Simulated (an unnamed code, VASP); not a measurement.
# Cross-check of NiHO2 (NiHO2 monolayer) between VASP and the unnamed code

One calculation is typed for both programs; each brings its own data sets. How far apart do they land? The cell is taken from a series of runs on this material, whose earlier steps may have relaxed, scaled, displaced or heated it; both programs get it as it stands.

Method: plane waves, with VASP 6.6.1 beside it; PBEsol, DFT+U, in the unnamed code.

### Step 1. The structure

The cell holds 12 atoms: 3 Ni, 6 O and 3 H. Cell: a = 2.979 Å, b = 8.936 Å, c = 17.990 Å, α = 90.0°, β = 90.0°, γ = 120.0°. It derives from NiHO2. One layer cut from the bulk crystal, unrelaxed. Vacuum lies along c.

Coordinates:

```cif
data_structure
_symmetry_space_group_name_H-M 'P 1'
_symmetry_Int_Tables_number 1
_cell_length_a 2.9786
_cell_length_b 8.9357
_cell_length_c 17.9904
_cell_angle_alpha 90.000
_cell_angle_beta 90.000
_cell_angle_gamma 120.000
_cell_volume 414.67
loop_
_atom_site_label
_atom_site_type_symbol
_atom_site_fract_x
_atom_site_fract_y
_atom_site_fract_z
_atom_site_occupancy
Ni1 Ni 0.66667 0.11111 0.47201 1
Ni2 Ni 0.66667 0.44444 0.47201 1
Ni3 Ni 0.66667 0.77778 0.47201 1
O4 O 0.00000 0.33333 0.41689 1
O5 O 0.00000 0.66667 0.41689 1
O6 O 0.00000 0.00000 0.41689 1
O7 O 0.33333 0.22222 0.52845 1
O8 O 0.33333 0.55556 0.52845 1
O9 O 0.33333 0.88889 0.52845 1
H10 H 0.33333 0.22222 0.58311 1
H11 H 0.33333 0.55556 0.58311 1
H12 H 0.33333 0.88889 0.58311 1
```

### Step 2. The unnamed code: single point, PBEsol, DFT+U, pair 1

The unnamed code runs on its default PAW (the set named soft_2) files.

A single point takes one fixed geometry, so differences don't come from the geometry; what else differs is listed under the comparison.

input.yaml reads:

```yaml
crystal:
  lattice:
    - [2.978559138, 2.89e-07, 0.0]
    - [-4.467839457, 7.738523208, 0.0]
    - [0.0, 0.0, 17.990392]
  atoms:
    - { symbol: Ni, position: [0.666667, 0.111111, 0.472014], spin: 2.0 }
    - { symbol: Ni, position: [0.666667, 0.444444333, 0.472014], spin: 2.0 }
    - { symbol: Ni, position: [0.666667, 0.777777667, 0.472014], spin: 2.0 }
    - { symbol: O, position: [3.33e-07, 0.333333222, 0.416889] }
    - { symbol: O, position: [3.33e-07, 0.666666556, 0.416889] }
    - { symbol: O, position: [3.33e-07, 0.999999889, 0.416889] }
    - { symbol: O, position: [0.333333667, 0.222222111, 0.528454] }
    - { symbol: O, position: [0.333333667, 0.555555444, 0.528454] }
    - { symbol: O, position: [0.333333667, 0.888888778, 0.528454] }
    - { symbol: H, position: [0.333333667, 0.222222111, 0.583111] }
    - { symbol: H, position: [0.333333667, 0.555555444, 0.583111] }
    - { symbol: H, position: [0.333333667, 0.888888778, 0.583111] }
magnetization:
  spin_polarized: true
kpoints:
  mp_grid: { grid: [15, 5, 1] }
hamiltonian:
  xc: pbesol
  hubbard:
    sites:
      - { species: Ni, l: d, u_eff: 5.4 }
      - { site: 0, l: d, u_eff: 5.4, starting_ns: [{ spin: up, occupation_matrix: ni1_major }, { spin: down, occupation_matrix: ni1_minor }] }
      - { site: 1, l: d, u_eff: 5.4, starting_ns: [{ spin: up, occupation_matrix: ni1_major }, { spin: down, occupation_matrix: ni1_minor }] }
      - { site: 2, l: d, u_eff: 5.4, starting_ns: [{ spin: up, occupation_matrix: ni1_major }, { spin: down, occupation_matrix: ni1_minor }] }
    projectors: ortho-atomic
    occupation_matrices:
      ni1_major:
        matrix:
          - [0.995, 0.0, 0.0, 0.0, 0.0]
          - [0.0, 0.947, 0.0, 0.0, 0.036]
          - [0.0, 0.0, 0.947, 0.036, 0.0]
          - [0.0, 0.0, 0.036, 0.963, 0.0]
          - [0.0, 0.036, 0.0, 0.0, 0.963]
      ni1_minor:
        matrix:
          - [0.996, 0.0, 0.0, 0.0, 0.0]
          - [0.0, 0.522, 0.0, 0.0, 0.361]
          - [0.0, 0.0, 0.522, 0.361, 0.0]
          - [0.0, 0.0, 0.361, 0.721, 0.0]
          - [0.0, 0.361, 0.0, 0.0, 0.721]
scf:
  occupations: { method: fermi_dirac, width: 0.05 }
output:
  eigenvalues: true
```

Started as:

```bash
$ dft run input.yaml --threads 4 --pin off --max-ram 8192MiB --backend cpu --events-out ev --progress --plain --runs-dir out
```

Numbers of over 12 decimals in the logs are rounded to 6 here.

The log of the run:

```text
Engine: dft, aarch64-unknown-linux-gnu
Pseudopotentials: kind: paw
Pseudopotential: Ni, paw, valence charge 18, recommended cutoff 420 eV (normal), Ni.paw
Pseudopotential: O, paw, valence charge 6, recommended cutoff 420 eV (normal), O.paw
Pseudopotential: H, paw, valence charge 1, recommended cutoff 420 eV (normal), H.paw
Functional definition: PBEsol
  exchange = pbesol_x
  correlation = pbesol_c
Crystal: 12 atoms, lattice volume = 414.672 Å³
Basis set: ecut = 420 eV, 8005 PW (Γ)
Bands: 62, of which v1, the nominal top of the filled ones, is band 47 counted from 1 (46 counted from 0)
Symmetry: 6 space group operations
Space group: P3m1 (ITA 156), of the structure as read, at distance tolerance 7.5e-5 Å
Magnetic group: BNS 156.49 (UNI 1279), of the structure as read, at distance tolerance 7.5e-5 Å
k-points: 24 of 75 (time reversal used)
Non-local potential: Ni, projectors of the file, l = 0: 3, l = 1: 2, l = 2: 3, l = 3: 1
Non-local potential: O, projectors of the file, l = 0: 2, l = 1: 2, l = 2: 1
Non-local potential: H, projectors of the file, l = 0: 2, l = 1: 1
PAW form: soft (Blöchl's): semilocal exchange-correlation on the pseudo side does not see the compensation charge
PAW frozen core: Ni, regenerated for the run's functional, and the local potential with it (the file was generated under x = pbe(κ = 0.804, μ = 0.219515), c = pbe(β = 0.066725))
PAW frozen core: O, regenerated for the run's functional, and the local potential with it (the file was generated under x = pbe(κ = 0.804, μ = 0.219515), c = pbe(β = 0.066725))
PAW one-centre angular grid: Ni, 590 points (default); XC on 64 Gauss nodes
PAW one-centre angular grid: O, 110 points (default); XC on 64 Gauss nodes
PAW one-centre angular grid: H, 110 points (default); XC on 64 Gauss nodes
Initial density: superposition of atomic densities (neutral atoms: chi_scale 0, normalization atom)
Starting moments: Σ|m| = 6 μB on 3 of 12 sites
Initial wavefunctions: pseudopotential atomic-orbital guess
Functional: x = pbesol(κ = 0.804, μ = 0.123457), c = pbesol(β = 0.046)
SCF iter   1: F=—  HF=-20817.541957 eV  |F-HF|=—  |Δ(HF+E_count)|=         —  Δρ=5.01e-2 (↑3.97e-2 ↓5.01e-2)  dr2=2.28e1  dr2_m=2.40e0  M=3.000 μB ∫|m|=4.894 μB  β_m=0.30  ethr=3.10e-3  ⟨swp⟩=7.1  Hψ=12904  notcnv=0  defer=62
preconditioner: auto → none  [metal: Δε(μ)=0.023 eV  Ē_g=14.040 eV  σ=0.050 eV  W_gap=0.11  n_scr=48 (ndim 8)  ℏωp=15.1 eV  f_vac=0.697  D(μ)=4.82/eV (n_scr^D=22)  sad-step TF]
SCF iter   2: F=—  HF=-20815.010744 eV  |F-HF|=—  |Δ(HF+E_count)|=    2.53e0  Δρ=3.47e-2 (↑1.56e-2 ↓3.47e-2)  dr2=7.35e0  dr2_m=1.16e0  M=3.000 μB ∫|m|=4.875 μB  β_m=0.30  ethr=3.10e-3  ⟨swp⟩=3.0  Hψ=5665  notcnv=0  defer=394
SCF iter   3: F=—  HF=-20813.339107 eV  |F-HF|=—  |Δ(HF+E_count)|=    1.67e0  Δρ=1.96e-2 (↑1.75e-2 ↓1.96e-2)  dr2=1.54e0  dr2_m=6.25e-1  M=3.000 μB ∫|m|=5.163 μB  β_m=0.30  ethr=3.10e-3  ⟨swp⟩=3.5  Hψ=5636  notcnv=0  defer=389
SCF iter   4: F=—  HF=-20813.204942 eV  |F-HF|=—  |Δ(HF+E_count)|=   1.34e-1  Δρ=1.36e-2 (↑9.43e-3 ↓1.36e-2)  dr2=4.13e-1  dr2_m=3.05e-1  M=3.000 μB ∫|m|=5.161 μB  β_m=0.30  ethr=1.66e-3  ⟨swp⟩=3.4  Hψ=5225  notcnv=0  defer=380
SCF iter   5: F=—  HF=-20813.252014 eV  |F-HF|=—  |Δ(HF+E_count)|=   4.71e-2  Δρ=8.66e-3 (↑8.18e-3 ↓8.66e-3)  dr2=3.63e-1  dr2_m=1.73e-1  M=3.000 μB ∫|m|=5.312 μB  β_m=1.00  ethr=4.44e-4  ⟨swp⟩=2.6  Hψ=3864  notcnv=0  defer=380
SCF iter   6: F=—  HF=-20813.254161 eV  |F-HF|=—  |Δ(HF+E_count)|=   2.15e-3  Δρ=1.83e-3 (↑1.41e-3 ↓1.83e-3)  dr2=7.71e-3  dr2_m=5.65e-3  M=3.000 μB ∫|m|=5.420 μB  β_m=1.00  ethr=3.90e-4  ⟨swp⟩=3.1  Hψ=4521  notcnv=0  defer=366
SCF iter   7: F=—  HF=-20813.283301 eV  |F-HF|=—  |Δ(HF+E_count)|=   2.91e-2  Δρ=6.50e-4 (↑4.47e-4 ↓6.50e-4)  dr2=1.20e-3  dr2_m=6.83e-4  M=3.000 μB ∫|m|=5.471 μB  β_m=1.00  ethr=8.29e-6  ⟨swp⟩=2.3  Hψ=4907  notcnv=0  defer=365
SCF iter   8: F=—  HF=-20813.299973 eV  |F-HF|=—  |Δ(HF+E_count)|=   1.67e-2  Δρ=4.91e-4 (↑4.91e-4 ↓1.65e-4)  dr2=6.59e-4  dr2_m=3.27e-4  M=3.000 μB ∫|m|=5.506 μB  β_m=0.30  ethr=1.29e-6  ⟨swp⟩=2.0  Hψ=4636  notcnv=0  defer=365
Mixer restart at iter 8: flushing history
spin-set hold released at iteration 8 (site moments contracting): the magnetisation degrees of freedom join the quasi-Newton model from the next iteration; the mixer history was flushed
SCF iter   9: F=—  HF=-20813.310226 eV  |F-HF|=—  |Δ(HF+E_count)|=   1.03e-2  Δρ=5.86e-4 (↑1.93e-4 ↓5.86e-4)  dr2=1.03e-3  dr2_m=5.17e-4  M=3.000 μB ∫|m|=5.524 μB  β_m=0.62  ethr=7.08e-7  ⟨swp⟩=2.0  Hψ=4489  notcnv=0  defer=365
[...]
SCF iter  11: F=—  HF=-20813.321574 eV  |F-HF|=—  |Δ(HF+E_count)|=   5.34e-3  Δρ=4.98e-4 (↑3.26e-4 ↓4.98e-4)  dr2=3.88e-4  dr2_m=6.25e-4  M=3.000 μB ∫|m|=5.581 μB  β_m=0.55  ethr=7.08e-7  ⟨swp⟩=3.0  Hψ=5864  notcnv=0  defer=365
SCF iter  12: F=—  HF=-20813.323445 eV  |F-HF|=—  |Δ(HF+E_count)|=   1.87e-3  Δρ=5.12e-4 (↑3.39e-4 ↓5.12e-4)  dr2=2.09e-3  dr2_m=3.76e-4  M=3.000 μB ∫|m|=5.634 μB  β_m=0.46  ethr=4.17e-7  ⟨swp⟩=2.5  Hψ=5915  notcnv=0  defer=362
SCF iter  13: F=—  HF=-20813.323252 eV  |F-HF|=—  |Δ(HF+E_count)|=   1.94e-4  Δρ=1.60e-4 (↑1.60e-4 ↓9.21e-5)  dr2=1.93e-4  dr2_m=1.41e-5  M=3.000 μB ∫|m|=5.646 μB  β_m=0.40  ethr=4.17e-7  ⟨swp⟩=2.8  Hψ=4926  notcnv=0  defer=362
SCF iter  14: F=—  HF=-20813.323215 eV  |F-HF|=—  |Δ(HF+E_count)|=   3.69e-5  Δρ=3.87e-5 (↑3.44e-5 ↓3.87e-5)  dr2=1.28e-6  dr2_m=4.59e-6  M=3.000 μB ∫|m|=5.651 μB  β_m=0.49  ethr=2.07e-7  ⟨swp⟩=2.0  Hψ=4197  notcnv=0  defer=362
SCF iter  15: F=—  HF=-20813.323127 eV  |F-HF|=—  |Δ(HF+E_count)|=   8.73e-5  Δρ=2.25e-5 (↑2.25e-5 ↓2.13e-5)  dr2=5.21e-7  dr2_m=1.53e-6  M=3.000 μB ∫|m|=5.651 μB  β_m=0.74  ethr=1.37e-9  ⟨swp⟩=3.3  Hψ=5604  notcnv=0  defer=362
SCF iter  16: F=—  HF=-20813.323129 eV  |F-HF|=—  |Δ(HF+E_count)|=   1.99e-6  Δρ=8.61e-6 (↑4.47e-6 ↓8.61e-6)  dr2=8.22e-8  dr2_m=1.22e-7  M=3.000 μB ∫|m|=5.651 μB  β_m=0.87  ethr=1.08e-10  ⟨swp⟩=16.9  Hψ=16482  notcnv=0
SCF iter  17: F=—  HF=-20813.323130 eV  |F-HF|=—  |Δ(HF+E_count)|=   4.57e-7  Δρ=5.66e-6 (↑4.94e-6 ↓5.66e-6)  dr2=2.07e-7  dr2_m=2.63e-8  M=3.000 μB ∫|m|=5.651 μB  β_m=0.78  ethr=8.84e-11  ⟨swp⟩=3.8  Hψ=8768  notcnv=0
SCF iter  18: F=—  HF=-20813.323130 eV  |F-HF|=—  |Δ(HF+E_count)|=   3.30e-7  Δρ=1.29e-5 (↑1.29e-5 ↓1.10e-5)  dr2=2.68e-6  dr2_m=1.84e-8  M=3.000 μB ∫|m|=5.651 μB  β_m=0.49  ethr=8.84e-11  ⟨swp⟩=2.9  Hψ=5247  notcnv=0  recentre
SCF iter  19: F=—  HF=-20813.323130 eV  |F-HF|=—  |Δ(HF+E_count)|=   3.45e-7  Δρ=4.21e-6 (↑2.56e-6 ↓4.21e-6)  dr2=1.62e-7  dr2_m=9.51e-9  M=3.000 μB ∫|m|=5.651 μB  β_m=0.45  ethr=8.84e-11  ⟨swp⟩=3.0  Hψ=5338  notcnv=0
SCF iter  20: F=-20813.323130 eV  HF=-20813.323130 eV  |F-HF|=1.78e-9  |Δ(HF+E_count)|=   1.30e-8  Δρ=4.65e-7 (↑4.65e-7 ↓4.38e-7)  dr2=4.61e-10  dr2_m=5.38e-10  M=3.000 μB ∫|m|=5.651 μB  ethr=8.84e-11  ⟨swp⟩=3.1  Hψ=6160  notcnv=0
SCF 1 converged in 20 iterations: F = -20813.323130 eV  dr2 = 4.61e-10
  greatest PAW one-centre occupation: 1.001 electrons in one spin orbital (limit 2), on the Ni atom at site 2 (counted from 0), in its partial waves of l = 1
SCF converged after 20 iterations
Magnetization: 3.0000 μB (48.0000 up, 45.0000 down)
Absolute magnetization: 5.6466 μB (∫|ρ↑−ρ↓|, with the PAW one-centre terms)
Spin contamination: 1.1188 ħ² per cell (⟨S²⟩ above its minimum at these occupations)
Per-site moments (μB) at R_I (Å): [(1.326914, 0.818870), (1.326914, 0.818870), (1.326914, 0.818870), (-0.385919, 0.818870), (-0.385919, 0.818870), (-0.385919, 0.818870), (0.017914, 0.405612), (0.017914, 0.405612), (0.017914, 0.405612), (0.00339497, 0.405612), (0.00339497, 0.405612), (0.00339497, 0.405612)]
Free energy (F): -20813.323130 eV
Harris-Foulkes:  -20813.323130 eV  (|F-HF|=1.78e-9)
Internal energy: -20813.282299 eV  (E = F + TS)
E sigma→0 (E₀):  -20813.302714 eV
Entropy (-TS):   -0.040831 eV (-3.403 meV/atom)
Fermi energy:    -2.055839 eV
--- Per-component energies (eV) ---
  E_band       = -2409.330655
  E_kinetic    = 1903.558297
  E_local      = -86781.788794  (includes V_loc(G=0)·N_el)
  E_nonlocal   = 2208.266651
  E_hartree    = 41495.103778
  E_xc         = -704.513440
  E_vxc        = -906.627603  (∫ρ·V_xc dr)
  E_hubbard    = 4.499928  (on-site DFT+U / exact-exchange correction)
  E_vhub       = -58.209441  (the Hubbard potential's part of the band-sum identity)
  E_paw        = -5690.080008  (= ΣΔE_a)
  E_vpaw       = -1764.749887  (= ΣTr[D̂ρ^β])
  E_aug_tail   = 0.012638  (compensation charges beyond the density's cutoff)
  E_ewald      = 26750.855058
  E_core_change = 0.803594  (= ΣΔE_core)
  E_smearing   = -0.040831  (= −TS)
  E_closure    = -0.000000  (closes the sum)
  Σ components = -20813.323130   (vs F -20813.323130, Δ=0.00e0)
--- Specified on-site occupations, and those of the state reported ---
  electrons in the specified blocks: 24.8910 specified, 24.8923 found
  site 0 (l=d) ↑: largest change of an orbital's occupation 0.0006; electrons 4.8150 specified, 4.8149 found; spectral distance 0.0007
  site 1 (l=d) ↑: largest change of an orbital's occupation 0.0006; electrons 4.8150 specified, 4.8149 found; spectral distance 0.0007
  site 2 (l=d) ↑: largest change of an orbital's occupation 0.0006; electrons 4.8150 specified, 4.8149 found; spectral distance 0.0007
  site 0 (l=d) ↓: largest change of an orbital's occupation 0.0002; electrons 3.4820 specified, 3.4826 found; spectral distance 0.0004
  site 1 (l=d) ↓: largest change of an orbital's occupation 0.0002; electrons 3.4820 specified, 3.4826 found; spectral distance 0.0004
  site 2 (l=d) ↓: largest change of an orbital's occupation 0.0002; electrons 3.4820 specified, 3.4826 found; spectral distance 0.0004
--- Band table (eV; the first three rows and the last of 48) ---
  k-point 0 ↑: bands = [... 43 lower, -3.9295, -3.1624, -2.3351, -2.3351, -1.5880, -1.5880, -1.3045, -1.3045, ... 11 higher]
  k-point 1 ↑: bands = [... 43 lower, -3.4477, -3.0867, -2.3991, -2.2583, -1.5949, -1.5574, -1.4651, -1.3340, ... 11 higher]
  k-point 2 ↑: bands = [... 43 lower, -3.0344, -2.9843, -2.2962, -2.2121, -1.8746, -1.5937, -1.4937, -1.4084, ... 11 higher]
  k-point 23 ↓: bands = [... 43 lower, -3.3608, -3.3608, 0.5365, 0.5365, 0.5703, 0.6832, 0.9066, 0.9066, ... 11 higher]
Occupation matrices written to <dir>
```

The job ended after 55 s (4 threads of Arm Neoverse V1, shared host; peak memory 1.4 GiB).

(Part 1 of 3 ends here.)

[Lines on the potential files, build, host, timing and source positions are cut from VASP's logs without a mark.]

[Logs are printed without paths, hosts, clocks, repeated set-up lines and the standing remarks that a program may print on its own settings, such as how far it seeks lower states.]

[Hosts, paths, dates, database ids (printed as entryN), source tags and the programs' standing remarks are cut or masked in the printed files.]

[VASP runs that did not converge can be left out without a line of their own.]
